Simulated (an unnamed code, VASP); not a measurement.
# AlP in two plane-wave programs

One calculation is typed for both programs; each brings its own data sets. How far apart do they land? The cell is taken from a series of runs on this material, whose earlier steps may have relaxed, scaled, displaced or heated it; both programs get it as it stands.

Method: plane waves, with VASP 6.6.1 beside it; LDA, in the unnamed code.

### Step 1. Set-up

It takes space group I-4m2 (No. 119, tetragonal). Conventional cell: a = 3.881 Å, b = 3.881 Å, c = 5.377 Å, α = 90.00°, β = 90.00°, γ = 90.00°. Al has 4 P at 2.36 Å nearest. Nearest to P lie 4 Al at 2.36 Å. Farther neighbours are not listed.

### Step 2. The unnamed code: zone-centre phonons, LDA, pair 1

The unnamed code runs on its PAW soft_1 files.

Second derivatives magnify differences that forces hide, and they need a tight electronic threshold.

Input file input.yaml:

```yaml
crystal:
  lattice:
    - [0.0, 2.7441185015, 2.6883265514]
    - [2.7441185015, 0.0, 2.6883265514]
    - [2.7441185015, 2.7441185015, 0.0]
  atoms:
    - { symbol: Al, position: [0.0, 0.0, 0.0] }
    - { symbol: P, position: [0.75, 0.75, 0.75] }
kpoints:
  mp_grid: { grid: [12, 12, 12] }
hamiltonian:
  xc: lda
  pseudopotentials: { kind: paw, paw: { folder: soft_1 }, xc_functional: pbe }
scf:
  occupations: { method: fixed }
output:
  eigenvalues: true
phonons:
  method: dfpt
  dielectric: true
  rigid_motions: translations
```

On the command line:

```console
dft run input.yaml --threads 4 --pin off --max-ram 10240MiB --backend cpu --events-out ev --progress --plain --runs-dir out
```

Numbers of over 12 decimals in the logs are rounded to 6 here.

Log:

```text
Engine: dft, x86_64-unknown-linux-gnu
Pseudopotentials: kind: paw
Pseudopotential: Al, paw, valence charge 3, recommended cutoff 420 eV (normal), soft_1/Al.paw
Pseudopotential: P, paw, valence charge 5, recommended cutoff 420 eV (normal), soft_1/P.paw
Functional definition: SPW92
  exchange = slater_x
  correlation = pw_c
Crystal: 2 atoms, lattice volume = 40.487 Å³
Basis set: ecut = 420 eV, 797 PW (Γ), exchange–correlation on 54×54×54 points (8 copies of the dense FFT grid, shifted against one another)
Bands: 8, of which v1, the nominal top of the filled ones, is band 4 counted from 1 (3 counted from 0)
Symmetry: 8 space group operations
k-points: 868 of 1728 (irreducible under 1 space group operation, time reversal used)
Non-local potential: Al, projectors of the file, l = 0: 2, l = 1: 2, l = 2: 1
Non-local potential: P, projectors of the file, l = 0: 2, l = 1: 2, l = 2: 1
PAW form: soft (Blöchl's): semilocal exchange-correlation on the pseudo side does not see the compensation charge
PAW frozen core: Al, regenerated for the run's functional, and the local potential with it (the file was generated under x = pbe(κ = 0.804, μ = 0.219515), c = pbe(β = 0.066725))
PAW frozen core: P, regenerated for the run's functional, and the local potential with it (the file was generated under x = pbe(κ = 0.804, μ = 0.219515), c = pbe(β = 0.066725))
PAW one-centre angular grid: Al, 110 points (default); XC on 64 Gauss nodes
PAW one-centre angular grid: P, 110 points (default); XC on 64 Gauss nodes
Initial density: superposition of atomic densities (chi_scale 0.1, normalization cell, long waves kept (reshape's long-wave potential 0.00 eV rms))
Initial wavefunctions: pseudopotential atomic-orbital guess
Functional: x = slater, c = lda
SCF iter   1: F=—  HF=-1240.416340 eV  |F-HF|=—  |Δ(HF+E_count)|=         —  Δρ=4.47e-2  dr2=1.06e0  ethr=3.10e-3  ⟨swp⟩=5.4  Hψ=51476  notcnv=0  defer=1683
preconditioner: auto → none  [insulator: Δε(μ)=2.018 eV  Ē_g=10.195 eV  n_scr=8 (ndim 8)  ℏωp=16.5 eV  f_vac=0.000  ε∞_Penn≈3.6]
SCF iter   2: F=—  HF=-1240.069833 eV  |F-HF|=—  |Δ(HF+E_count)|=   3.47e-1  Δρ=1.78e-2  dr2=9.09e-2  ethr=3.10e-3  ⟨swp⟩=3.5  Hψ=20133  notcnv=0  defer=1660
SCF iter   3: F=—  HF=-1240.041544 eV  |F-HF|=—  |Δ(HF+E_count)|=   2.83e-2  Δρ=5.94e-3  dr2=1.12e-2  ethr=1.14e-3  ⟨swp⟩=2.0  Hψ=8557  notcnv=0  defer=1709
SCF iter   4: F=—  HF=-1240.038091 eV  |F-HF|=—  |Δ(HF+E_count)|=   3.45e-3  Δρ=5.14e-4  dr2=1.09e-4  ethr=1.40e-4  ⟨swp⟩=3.0  Hψ=10736  notcnv=0  defer=1712
SCF iter   5: F=—  HF=-1240.038065 eV  |F-HF|=—  |Δ(HF+E_count)|=   2.60e-5  Δρ=4.44e-5  dr2=9.33e-7  ethr=1.36e-6  ⟨swp⟩=2.5  Hψ=11895  notcnv=0  defer=1720
SCF iter   6: F=—  HF=-1240.038064 eV  |F-HF|=—  |Δ(HF+E_count)|=   4.08e-7  Δρ=1.55e-5  dr2=7.41e-8  ethr=1.17e-8  ⟨swp⟩=2.3  Hψ=10836  notcnv=0  defer=1357
SCF iter   7: F=—  HF=-1240.038064 eV  |F-HF|=—  |Δ(HF+E_count)|=   2.30e-8  Δρ=1.73e-6  dr2=8.87e-10  ethr=9.26e-10  ⟨swp⟩=2.3  Hψ=10166  notcnv=0  defer=1357
SCF iter   8: F=-1240.038064 eV  HF=-1240.038064 eV  |F-HF|=1.82e-12  |Δ(HF+E_count)|=  1.66e-10  Δρ=9.95e-8  dr2=4.54e-12  ethr=1.25e-12  ⟨swp⟩=10.5  Hψ=58438  notcnv=0
SCF 1 converged in 8 iterations: F = -1240.038064 eV  dr2 = 4.54e-12
  greatest PAW one-centre occupation: 0.770 electrons in one spin orbital (limit 2), on the P atom at site 1 (counted from 0), in its partial waves of l = 0
NSCF: frozen V_eff on 3 k-points
DFPT response loops at Γ: preconditioner auto → none (the input reference at scf.mixing.eps_inf says where Resta's filter doesn't serve); β = 0.50; Broyden in place of MSR1
── the response to a field inside a basis, on 12×12×12 k-points: an SCF that follows is theirs, and a resumed run solves both again ──
Bands: 5, of which v1, the nominal top of the filled ones, is band 4 counted from 1 (3 counted from 0)
k-points: 468 of 1728 (irreducible under 2 space group operations, time reversal used)
Initial density: handed on by an earlier stage of this run
Initial wavefunctions: pseudopotential atomic-orbital guess (no wavefunctions were taken with the density)
Eigensolver: Dense (468 Hₖ)
SCF iter   1: F=—  HF=-1240.037748 eV  |F-HF|=—  |Δ(HF+E_count)|=         —  Δρ=4.13e-5  dr2=9.75e-8  ethr=1.00e-1
preconditioner: auto → none  [insulator: Δε(μ)=1.421 eV  Ē_g=7.735 eV  n_scr=8 (ndim 8)  ℏωp=16.5 eV  f_vac=0.000  ε∞_Penn≈5.6]
SCF iter   2: F=-1240.037748 eV  HF=-1240.037748 eV  |F-HF|=3.80e-8  |Δ(HF+E_count)|=   1.12e-7  Δρ=2.08e-5  dr2=2.48e-8  ethr=1.22e-9
SCF 1 converged in 2 iterations: F = -1240.037748 eV  dr2 = 2.48e-8
DFPT response loops at Γ: mixed as the last ones told, above
SCF converged after 8 iterations
Free energy (F): -1240.038064 eV
Harris-Foulkes:  -1240.038064 eV  (|F-HF|=1.82e-12)
Internal energy: -1240.038064 eV  (E = F + TS)
E sigma→0 (E₀):  -1240.038064 eV
Fermi energy:    4.965378 eV
--- Per-component energies (eV) ---
  E_band       = 3.446518
  E_kinetic    = 92.259969
  E_local      = -79.572079  (includes V_loc(G=0)·N_el)
  E_nonlocal   = 44.548442
  E_hartree    = 24.775327
  E_xc         = -109.901834
  E_vxc        = -91.139689  (∫ρ·V_xc dr)
  E_paw        = -974.624142  (= ΣΔE_a)
  E_vpaw       = -12.200792  (= ΣTr[D̂ρ^β])
  E_aug_tail   = -0.000003  (compensation charges beyond the density's cutoff)
  E_ewald      = -237.696812
  E_core_change = 0.173068  (= ΣΔE_core)
  E_smearing   = -0.000000  (= −TS)
  E_closure    = 0.000000  (closes the sum)
  Σ components = -1240.038064   (vs F -1240.038064, Δ=0.00e0)
--- Band table (eV; the first three rows and the last of 868) ---
  k-point 0: bands = ["-6.6329", "4.8714", "4.8714", "4.9654", "8.0454", "9.3698", "9.3949", "9.3949"]
  k-point 1: bands = ["-6.5550", "4.2527", "4.7956", "4.8697", "8.4054", "9.4876", "9.5323", "9.5548"]
  k-point 2: bands = ["-6.3268", "2.9981", "4.6103", "4.7051", "8.4007", "9.8124", "9.8246", "10.4548"]
  k-point 867: bands = ["-4.9275", "-0.6952", "4.0518", "4.2162", "7.5710", "9.5433", "9.7393", "12.9917"]
--- Phonons (Γ-DFPT): 4 representative perturbations + reference, on 868 of 1728 k-points (Σ response iterations 12) ---
  k mesh reduced under 1 symmetry operation, with k and −k counted as one. Each operation leaves every solved perturbation unchanged. A smaller set is not considered because the run solves the response to a homogeneous field
  ASR residual: 3.959e-5 → 0.000e0 eV/Å²; symmetrization residual: 6.769e-7 eV/Å²
  ASR residual per site (eV/Å²): 2.14e-5 3.96e-5
  Γ frequencies (cm⁻¹): 0.00 0.00 0.00 432.84 435.96 435.96
  ε∞ (high-frequency dielectric tensor):
        8.389746    -0.000000     0.000000
       -0.000000     8.389746     0.000000
        0.000000     0.000000     8.281903
  ε⁰ (static dielectric tensor: ions relaxed, cell fixed):
       10.635257    -0.000000     0.000000
       -0.000000    10.635257     0.000000
        0.000000     0.000000    10.407671
  ε⁰ − ε∞ (ionic part):
        2.245511    -0.000000     0.000000
       -0.000000     2.245511     0.000000
        0.000000     0.000000     2.125767
  softest optical mode at Γ: 432.84 cm⁻¹; the repairs (sum rule, projections) moved no ω² at Γ by more than (0.62 cm⁻¹)²
  Born effective charges Z* (e; rows j = field, columns β = displacement):
    site 0:
         2.25027    0.00000    0.00000
        -0.00000    2.25027    0.00000
         0.00000    0.00000    2.17381
    site 1:
        -2.25027   -0.00000    0.00000
         0.00000   -2.25027   -0.00000
         0.00000   -0.00000   -2.17381
  Z* charge neutrality: 5.410e-4 e pre-enforcement
  solved inside a basis spanned on kpoints, on 12×12×12 k-points, its susceptibility summed on 16×16×16: ε∞ is read to err by 2.4e-2, Z* by 7.6e-3 e (field_mesh: kpoints solves on kpoints); Z* is corrected for what the basis lacks
  optical modes at Γ without the LO–TO term, one row a degenerate level:
      ω (cm⁻¹)  modes    IR ((D/Å)²/amu)
        432.84      1             7.5603
        435.96      2            16.2030
  optical modes at Γ + LO–TO along q̂ = [1.0000, 0.0000, 0.0000]:
      ω (cm⁻¹)  modes    IR ((D/Å)²/amu)
        432.84      1             7.5603
        435.96      1             8.1015
        490.85      1             8.1015
  optical modes at Γ + LO–TO along q̂ = [0.0000, 1.0000, 0.0000]:
      ω (cm⁻¹)  modes    IR ((D/Å)²/amu)
        432.84      1             7.5603
        435.96      1             8.1015
        490.85      1             8.1015
  optical modes at Γ + LO–TO along q̂ = [0.0000, 0.0000, 1.0000]:
      ω (cm⁻¹)  modes    IR ((D/Å)²/amu)
        435.96      2            16.2030
        485.23      1             7.5603
```

Wall time 36 s (4 threads of Intel Xeon Platinum 8488C (Sapphire Rapids), shared host); peak memory 1.2 GiB.

(Part 1 of 3 ends here.)

[Lines on the potential files, build, host, timing and source positions are cut from VASP's logs without a mark.]

[Logs are printed without paths, hosts, clocks, repeated set-up lines and the standing remarks that a program may print on its own settings, such as how far it seeks lower states.]

[Hosts, paths, dates, database ids (printed as entryN), source tags and the programs' standing remarks are cut or masked in the printed files.]

[VASP runs that did not converge can be left out without a line of their own.]
